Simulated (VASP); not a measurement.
# CaSe (P1) in VASP: single point with PBEsol

Aim: the single point of CaSe with PBEsol.

All numbers are computed with VASP 6.6.1; they aren't measurements. Logs are shortened: lines on timing, memory, paths and dates and some standing lists are left out, and cuts for length are marked.

### 1 The cell of the first run

The typed cell holds 2 atoms: a = 4.144 Å, b = 4.170 Å, c = 4.198 Å, α = 60.36°, β = 61.32°, γ = 60.37°.

### 2 Single point, PBEsol (atoms moved at random and the cell strained at random)

Input file INCAR:

```
SYSTEM = CaSe
PREC     = Accurate       ! precision mode
ENCUT    = 520            ! plane-wave cutoff, eV
EDIFF    = 1E-7           ! SCF threshold, eV
ISMEAR   = 0              ! smearing method
SIGMA    = 0.02           ! smearing width, eV
LREAL    = .FALSE.        ! projectors in reciprocal space
LASPH    = .TRUE.         ! aspherical terms in the spheres
NELM     = 100            ! most SCF steps
ALGO     = Normal         ! electronic algorithm
ISIF     = 2              ! what is computed and relaxed
LWAVE    = .FALSE.        ! write WAVECAR
LCHARG   = .FALSE.        ! write CHGCAR
GGA      = PS             ! functional
NBANDS   = 15             ! bands
```

Input file KPOINTS:

```
Automatic mesh
0
G
  8 8 8
  0 0 0
```

Input file POSCAR:

```
CaSe
1.0
   -0.0236480000      2.9139361200      2.9465703600
    2.9584534800     -0.0161102000      2.9390325600
    2.9939254800      2.9418703200     -0.0515822000
Ca Se
1 1
Direct
    0.0328112314     -0.0153518268      0.0148308525
    0.4671887686      0.5153518268      0.4851691475
```

Potentials or basis: VASP PAW PBE potentials, release 64 (Ca_sv, Se).

On the command line:

```sh
$ cat potpaw_PBE.64/Ca_sv/POTCAR potpaw_PBE.64/Se/POTCAR > POTCAR
$ mpirun -np 1 vasp_std > vasp.out
```

OUTCAR:

```text
SYSTEM = CaSe
   PREC = Accurate
   ENCUT = 520
   EDIFF = 1E-7
   ISMEAR = 0
   LREAL = .FALSE.
   LASPH = .TRUE.
   NELM = 100
   ISIF = 2
   GGA = PS

 ion  position               nearest neighbor table
   1  0.033  0.985  0.015-   2 2.66   2 2.88
   2  0.467  0.515  0.485-   1 2.66   1 2.88

  LATTYP: Found a triclinic cell.
 ALAT       =     7.2744598266
 B/A-ratio  =     0.5696829309
 C/A-ratio  =     0.5782566710
 COS(alpha) =     0.0111017522
 COS(beta)  =     0.3055392567
 COS(gamma) =     0.8623959521

  Lattice vectors:

 A1 = (   3.0412214800,  -2.8860019200,  -5.9447229200)
 A2 = (   0.0236480000,  -2.9139361200,  -2.9465703600)
 A3 = (   0.0354720000,   2.9579805200,  -2.9906147600)

Analysis of symmetry for initial positions (statically):
=====================================================================
 Subroutine PRICEL returns:
 Original cell was already a primitive cell.

 Routine SETGRP: Setting up the symmetry group for a
 triclinic supercell.

 Subroutine GETGRP returns: Found  1 space group operations
 (whereof  1 operations were pure point group operations)
 out of a pool of  2 trial point group operations.

The static configuration has the point symmetry C_1 .

Analysis of symmetry for dynamics (positions and initial velocities):
=====================================================================
 Subroutine PRICEL returns:
 Original cell was already a primitive cell.

 Routine SETGRP: Setting up the symmetry group for a
 triclinic supercell.

 Subroutine GETGRP returns: Found  1 space group operations
 (whereof  1 operations were pure point group operations)
 out of a pool of  2 trial point group operations.

The dynamic configuration has the point symmetry C_1 .

 Subroutine INISYM returns: Found  1 space group operations
 (whereof  1 operations are pure point group operations),
 and found     1 'primitive' translations

----------------------------------------------------------------------------------------

                                     Primitive cell

  volume of cell :      52.0768

  direct lattice vectors                    reciprocal lattice vectors
    -0.023648000  2.913936120  2.946570360    -0.166012850  0.171896972  0.168052099
     2.958453480 -0.016110200  2.939032560     0.169340885 -0.169376547  0.168859708
     2.993925480  2.941870320 -0.051582200     0.165363834  0.168727531 -0.165531673

  length of vectors
     4.144135595  4.170206100  4.197719796     0.292147811  0.293050082  0.288469950

  position of ions in fractional coordinates (direct lattice)
     0.032811231  0.984648173  0.014830852
     0.467188769  0.515351827  0.485169148

  ion indices of the primitive-cell ions
   primitive index   ion index
                 1           1
                 2           2

----------------------------------------------------------------------------------------

 KPOINTS: Automatic mesh

Automatic generation of k-mesh.
 Grid dimensions read from file:
 generate k-points for:    8    8    8

 Generating k-lattice:

  Cartesian coordinates                     Fractional coordinates (reciprocal lattice)
    -0.020751606  0.021487121  0.021006512     0.125000000  0.000000000  0.000000000
     0.021167611 -0.021172068  0.021107463     0.000000000  0.125000000  0.000000000
     0.020670479  0.021090941 -0.020691459     0.000000000 -0.000000000  0.125000000

  Length of vectors
     0.036518476  0.036631260  0.036058744

  Shift w.r.t. Gamma in fractional coordinates (k-lattice)
     0.000000000  0.000000000  0.000000000

 Subroutine IBZKPT returns following result:
 ===========================================

 Found    260 irreducible k-points:

 Following reciprocal coordinates:
            Coordinates               Weight
  0.000000  0.000000  0.000000      1.000000
  0.125000  0.000000 -0.000000      2.000000
  0.250000  0.000000 -0.000000      2.000000
  0.375000 -0.000000 -0.000000      2.000000
  0.500000  0.000000 -0.000000      1.000000
  0.000000  0.125000  0.000000      2.000000
[... 16 lines left out ...]
  0.125000  0.375000 -0.000000      2.000000
  0.250000  0.375000 -0.000000      2.000000
 [... further k-points ...]
   k-points           NKPTS =    260   k-points in BZ     NKDIM =    260   number of bands    NBANDS=     15
   number of dos      NEDOS =    301   number of ions     NIONS =      2
   total plane-waves  NPLWV =  32768
   dimension x,y,z NGX =    32 NGY =   32 NGZ =   32
   dimension x,y,z NGXF=    64 NGYF=   64 NGZF=   64
   ions per type =               1   1
   NGX,Y,Z   is equivalent  to a cutoff of  12.84, 12.76, 12.67 a.u.
   NGXF,Y,Z  is equivalent  to a cutoff of  25.67, 25.51, 25.35 a.u.
 SYSTEM =  CaSe
   PREC   = accura    normal or accurate (medium, high low for compatibility)
   ISTART =      0    job   : 0-new  1-cont  2-samecut
   ICHARG =      2    charge: 1-file 2-atom 10-const
   ISPIN  =      1    spin polarized calculation?
   LNONCOLLINEAR =      F non collinear calculations
   LSORBIT =      F    spin-orbit coupling
   LASPH  =      T    aspherical Exc in radial PAW
   ENCUT  =  520.0 eV  38.22 Ry    6.18 a.u.   7.71  7.75  7.80*2*pi/ulx,y,z
   NELM   =    100;   NELMIN=  2; NELMDL= -5     # of ELM steps
   EDIFF  = 0.1E-06   stopping-criterion for ELM
   LREAL  =      F    real-space projection
   EDIFFG = 0.1E-05   stopping-criterion for IOM
   NSW    =      0    number of steps for IOM
   IBRION =     -1    ionic relax: 0-MD 1-quasi-New 2-CG
   NFREE  =      0    steps in history (QN), initial steepest desc. (CG)
   ISIF   =      2    stress and relaxation
   ISYM   =      2    0-nonsym 1-usesym 2-fastsym
   POTIM  = 0.5000    time-step for ionic-motion
   TEBEG  =    0.0;   TEEND  =   0.0 temperature during run
   PSTRESS=    0.0 pullay stress
   NELECT =      16.0000    total number of electrons
   NUPDOWN=      -1.0000    fix difference up-down
   EMIN   =  10.00;   EMAX   =-10.00  energy-range for DOS
   EFERMI =   0.00;   METHOD = LEGACY
   ISMEAR =     0;   SIGMA  =   0.02  broadening in eV -4-tet -1-fermi 0-gaus
   EFERMI_NEDOS =   21; number of points for ismear=-14 and -15
   IALGO  =     38    algorithm
   IMIX   =      4    mixing-type and parameters
     AMIX     =   0.40;   BMIX     =  1.00
     AMIX_MAG =   1.60;   BMIX_MAG =  1.00
  volume/ion in A,a.u.               =      26.04       175.72
  Fermi-wavevector in a.u.,A,eV,Ry     =   1.104672  2.087527 16.603192  1.220300
  Thomas-Fermi vector in A             =   2.241148
   LORBIT       =      0    0 simple, 1 ext, 2 COOP (PROOUT), +10 PAW based schemes
   GGA     = PS    functional components
   LHFCALC =     F    Hartree Fock is set to
   AEXX    =    0.0000 exact exchange contribution
   IVDW    =     0    specifies the selected vdW correction
   LEPSILON=     F    determine dielectric tensor
   LRPA    =     F    only Hartree local field effects (RPA)
 non-spin polarized calculation
 Gauss-broadening in eV      SIGMA  =   0.02
  energy-cutoff  :      520.00
  volume of cell :       52.08
 maximum number of plane-waves:      1418
   NGX = 15   NGY = 15   NGZ = 15

 number of electron      15.9999999 magnetization

 Free energy of the ion-electron system (eV)
  ---------------------------------------------------
  ext. energy  EPLUGINS =         0.00000000
  ---------------------------------------------------
  free energy    TOTEN  =        -9.90554088 eV

  energy without entropy =       -9.90554088  energy(sigma->0) =       -9.90554088

 E-fermi :   2.2901     XC(G=0):  -9.2807

 val. band max:        2.2040341489   @ k =   0.0000   0.0000   0.0000
 cond. band min:       4.2826091218   @ k =   0.5000   0.0000   0.5000
 fundamental gap:      2.0785749728
 Fermi energy:         2.2900814706

 k-point     1 :       0.0000    0.0000    0.0000
  band No.  band energies     occupation
      1     -37.2046      2.00000
      2     -18.3086      2.00000
      3     -18.2859      2.00000
      4     -18.2822      2.00000
      5      -9.5163      2.00000
      6       2.0536      2.00000
      7       2.1376      2.00000
      8       2.2040      2.00000
      9       5.3757      0.00000
     10       5.9628      0.00000
     11       6.1258      0.00000
     12       6.2827      0.00000
     13       6.6277      0.00000
     14       6.9803      0.00000
     15      11.5905      0.00000

 k-point     2 :       0.1250    0.0000   -0.0000
  band No.  band energies     occupation
      1     -37.2036      2.00000
      2     -18.3208      2.00000
      3     -18.2888      2.00000
      4     -18.2874      2.00000
      5      -9.4251      2.00000
      6       1.3808      2.00000
      7       1.8978      2.00000
      8       2.0139      2.00000
      9       5.7064      0.00000
     10       6.1453      0.00000
     11       6.2905      0.00000
     12       6.5650      0.00000
     13       7.1380      0.00000
     14       7.4473      0.00000
     15      11.8201      0.00000

 k-point     3 :       0.2500    0.0000   -0.0000
  band No.  band energies     occupation
      1     -37.2011      2.00000
      2     -18.3590      2.00000
      3     -18.2948      2.00000
      4     -18.2912      2.00000
      5      -9.1944      2.00000
      6       0.2183      2.00000
      7       1.4868      2.00000
      8       1.6071      2.00000
      9       5.8739      0.00000
     10       6.6094      0.00000
     11       6.7059      0.00000
     12       7.8173      0.00000
     13       8.1244      0.00000
     14       8.4315      0.00000
     15      11.4846      0.00000
[... 343 lines left out ...]
 k-point    23 :       0.1250    0.3750   -0.0000
  band No.  band energies     occupation
      1     -37.1986      2.00000
      2     -18.3825      2.00000
      3     -18.3139      2.00000
      4     -18.2945      2.00000
      5      -8.9954      2.00000
      6      -0.3661      2.00000
      7       1.1328      2.00000
      8       1.3974      2.00000
      9       5.8068      0.00000
     10       7.0474      0.00000
     11       7.3597      0.00000
     12       8.1326      0.00000
     13       8.4293      0.00000
     14       9.4673      0.00000
     15      10.9523      0.00000

 k-point    24 :       0.2500    0.3750   -0.0000
  band No.  band energies     occupation
      1     -37.1979      2.00000
      2     -18.3643      2.00000
      3     -18.3301      2.00000
      4     -18.3034      2.00000
      5      -9.0150      2.00000
      6      -0.1803      2.00000
      7       1.1618      2.00000
      8       1.4479      2.00000
      9       5.1282      0.00000
     10       7.0749      0.00000
     11       7.2852      0.00000
     12       8.1272      0.00000
     13       8.1809      0.00000
     14       9.5225      0.00000
     15      10.8932      0.00000

 [... further k-points ...]

------------------------ aborting loop because EDIFF is reached ----------------------------------------

  FORCE on cell =-STRESS in cart. coord.  units (eV):
  Direction    XX          YY          ZZ          XY          YZ          ZX
  --------------------------------------------------------------------------------------
  -------------------------------------------------------------------------------------
  Total       -0.7274487      1.5265208     -0.3717494     -0.0321502     -0.0437338      0.1692679
  in kB      -22.3804332     46.9644063    -11.4371118     -0.9891211     -1.3454989      5.2076362
  external PRESSURE =       4.3822871 kB  Pullay stress =       0.0000000 kB

 VOLUME and BASIS-vectors are now :
 -----------------------------------------------------------------------------
  energy-cutoff  :      520.00
  volume of cell :       52.08
      direct lattice vectors                 reciprocal lattice vectors
    -0.023648000  2.913936120  2.946570360    -0.166012850  0.171896972  0.168052099
     2.958453480 -0.016110200  2.939032560     0.169340885 -0.169376547  0.168859708
     2.993925480  2.941870320 -0.051582200     0.165363834  0.168727531 -0.165531673

 POSITION                                       TOTAL-FORCE (eV/Angst)
 -----------------------------------------------------------------------------------
      2.95666      0.12338      2.98983         0.008168     -1.153675     -0.241740
      2.96616      2.78036      2.86621        -0.008168      1.153675      0.241740
 -----------------------------------------------------------------------------------
    total drift:                               -0.000004     -0.000118     -0.000056

  FREE ENERGIE OF THE ION-ELECTRON SYSTEM (eV)
  ---------------------------------------------------
  free  energy   TOTEN  =        -9.9055408759 eV

  energy  without entropy=       -9.9055408759  energy(sigma->0) =       -9.90554088
```

It took 2.3 min on 1 thread of AMD EPYC 7R13 (Zen 3), shared host; peak memory 0.32 GiB.

Results:

| Item | Value |
| --- | --- |
| Free energy | -9.9055 eV |
| Pressure | 0.4 GPa |
| Largest force | 1.179 eV/Å |
| Band gap on the k mesh | 2.08 eV (least direct gap 2.90 eV) |

Forces on the atoms (eV/Å):
```
Ca   0.008 -1.154 -0.242
Se  -0.008  1.154  0.242
```

Stress tensor (GPa, compression positive):
```
-2.24 -0.10  0.52
-0.10  4.70 -0.13
 0.52 -0.13 -1.14
```

Levels at points of the mesh, in eV from the valence-band top:
```csv
k point,band 6,band 7,band 8,band 9,band 10,band 11
"(0.00, 0.00, 0.00)",-0.15,-0.07,0.00,3.17,3.76,3.92
"(0.50, 0.00, 0.00)",-3.21,-1.18,-1.05,4.34,5.45,5.53
"(0.00, 0.50, 0.00)",-3.20,-1.16,-0.99,4.23,5.26,5.57
"(0.50, 0.50, 0.00)",-2.46,-1.00,-0.87,2.29,4.90,5.21
"(0.00, 0.00, 0.50)",-3.23,-1.03,-0.95,4.28,5.31,5.53
"(0.50, 0.00, 0.50)",-2.36,-0.98,-0.83,2.08,4.92,5.22
"(0.00, 0.50, 0.50)",-2.48,-1.00,-0.87,2.34,4.92,5.22
"(0.50, 0.50, 0.50)",-3.19,-1.22,-1.12,4.30,5.41,5.64
```

Caveat: the cell differs from its parent crystal (atoms moved at random and the cell strained at random); the PAW data sets were made with another functional, which shifts forces and pressure a little. A k mesh can miss the band edges.
